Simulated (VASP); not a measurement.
# PbO, optical spectrum of independent particles: which settings are enough?

PbO, P4/nmm (no. 129), 4 atoms in the cell. LDA, independent-particle dielectric function; PAW potentials Pb_d, O (LDA set). VASP 6.6.1.

Wanted: ε at zero frequency, electronic within 1 %; spectrum (imaginary part of ε) within 10 %.

POSCAR:
```
PbO
1.0
    3.9900000000      0.0000000000      0.0000000000
    0.0000000000      3.9900000000      0.0000000000
    0.0000000000      0.0000000000      5.0100000000
Pb O
2 2
Direct
    0.5000000000      0.0000000000      0.7600000000
    0.0000000000      0.5000000000      0.2400000000
    0.5000000000      0.5000000000      0.0000000000
    0.0000000000      0.0000000000      0.0000000000
```

The series start from Bands in all (NBANDS): 40; Plane-wave cutoff (eV): 450; Energy points: 2000; k mesh: 7 × 7 × 6; Precision mode: Accurate; Electronic algorithm: Normal. Each series keeps the choices made before it, and each single choice may use up half of a tolerance. Times cover all steps of a run.

## Bands in all (NBANDS)

| Bands in all (NBANDS) | ε at zero frequency, electronic | Spectrum (imaginary part of ε), largest deviation against the largest value | Time (s) |
|---|---|---|---|
| 26 | 6.7 | 9.1 % | 55 |
| 32 | 7.018 | 4.7 % | 58 |
| 40 | 7.144 | 0.39 % | 66 |
| 52 | 7.22 | 0.44 % | 65 |
| 68 | 7.267 | 0.26 % | 81 |
| 100 (reference) | 7.295 | 0 % | 102 |

Chosen: 68, the loosest value from which every tighter one stays within half of the tolerance.

## Plane-wave cutoff (eV)

| Plane-wave cutoff (eV) | ε at zero frequency, electronic | Spectrum (imaginary part of ε), largest deviation against the largest value | Time (s) |
|---|---|---|---|
| 240 | 7.09 | 9.7 % | 31 |
| 300 | 7.206 | 3.7 % | 44 |
| 360 | 7.228 | 2.5 % | 67 |
| 450 | 7.267 | 0.3 % | 81 |
| 540 (reference) | 7.272 | 0 % | 102 |

Chosen: 450.

## Energy points

| Energy points | ε at zero frequency, electronic | Spectrum (imaginary part of ε), largest deviation against the largest value | Time (s) |
|---|---|---|---|
| default | 7.267 | 1.3 % | 86 |
| 2000 | 7.267 | 0.1 % | 81 |
| 4000 (reference) | 7.267 | 0 % | 88 |

Chosen: default.

## k mesh

| k mesh | ε at zero frequency, electronic | Spectrum (imaginary part of ε), largest deviation against the largest value | Time (s) |
|---|---|---|---|
| 3 × 3 × 3 | 7.344 | 44 % | 48 |
| 4 × 4 × 3 | 7.535 | 40 % | 53 |
| 5 × 5 × 4 | 7.277 | 35 % | 60 |
| 7 × 7 × 6 | 7.267 | 12 % | 86 |
| 9 × 9 × 7 | 7.273 | 24 % | 122 |
| 11 × 11 × 9 (reference) | 7.274 | 0 % | 184 |

Chosen: 11 × 11 × 9; the next looser run is off by more than half of the tolerance, so convergence isn't shown beyond this value.

## Precision mode

| Precision mode | ε at zero frequency, electronic | Spectrum (imaginary part of ε), largest deviation against the largest value | Time (s) |
|---|---|---|---|
| Accurate | 7.274 | 0 % | 184 |
| Normal | 7.274 | 0.0079 % | 115 |
| Single | 7.274 | 0.0079 % | 153 |

Chosen: Normal, the fastest of those that stay within half of the tolerance.

## Electronic algorithm

| Electronic algorithm | ε at zero frequency, electronic | Spectrum (imaginary part of ε), largest deviation against the largest value | Time (s) |
|---|---|---|---|
| Normal | 7.274 | 0 % | 115 |
| Fast | 7.274 | 0.38 % | 139 |
| Exact | ran out of time | ran out of time | 1590 |

Chosen: Normal; no other choice that stays within half of the tolerance saves 30 % of the time.

## All choices together

| Input | ε at zero frequency, electronic | Spectrum (imaginary part of ε), largest deviation against the largest value | Time (s) |
|---|---|---|---|
| bands, energy points, smearing and complex shift left to the defaults, ground-state mesh (naive) | 6.423 | 14 % | 54 |
| chosen settings | 7.274 | 0.44 % | 115 |
| reference settings throughout | 7.307 | 0 % | 272 |

The chosen settings stay within the tolerance of the reference run, but the reference itself isn't shown to be converged in: k mesh.

## The input

INCAR.step1:
```
SYSTEM = PbO
EDIFF = 1E-7 ; ENCUT = 450
GGA = CA ; ISMEAR = 0
KPAR = 4 ; LASPH = .TRUE.
LCHARG = .TRUE. ; LWAVE = .FALSE.
PREC = Normal ; SIGMA = 0.02
```

INCAR.step2:
```
SYSTEM = PbO
ALGO = Normal ; CSHIFT = 0.1
EDIFF = 1E-6 ; ENCUT = 450
GGA = CA ; ICHARG = 11
ISMEAR = 0 ; KPAR = 4
LASPH = .TRUE. ; LCHARG = .FALSE.
LOPTICS = .TRUE. ; LWAVE = .FALSE.
NBANDS = 68 ; PREC = Normal
SIGMA = 0.05
```

KPOINTS.step1:
```
k-points
0
Gamma
  7 7 6
```

KPOINTS.step2:
```
Automatic mesh
0
Gamma
  11 11 9
  0 0 0
```

Commands (each step's output is kept before the next begins):
```
cat potpaw_LDA.64/Pb_d/POTCAR potpaw_LDA.64/O/POTCAR > POTCAR
cp INCAR.step1 INCAR
cp KPOINTS.step1 KPOINTS
mpirun -np 4 vasp_std > vasp.out
cp INCAR.step2 INCAR
cp KPOINTS.step2 KPOINTS
mpirun -np 4 vasp_std > vasp.out
```

Limits: Spin-orbit coupling is left out, which can matter with atoms this heavy; the pull between electron and hole is left out; the onset follows the functional's gap, which semilocal functionals usually make too small; ε and the spectrum are means over the tensor's diagonal, which can differ by direction here.

The chosen input took VASP 6.6.1 115 s on 4 cores (AMD EPYC 7R43 (Zen 3)), a shared host.

## An input that fails: one empty band

It runs to its end, but against the unchanged starting input it is off by 48 % in the ε at zero frequency, electronic, 55 % in the spectrum (imaginary part of ε).

Changes against the starting input:
```
(step 2)
- NBANDS = 40
+ NBANDS = 21
```
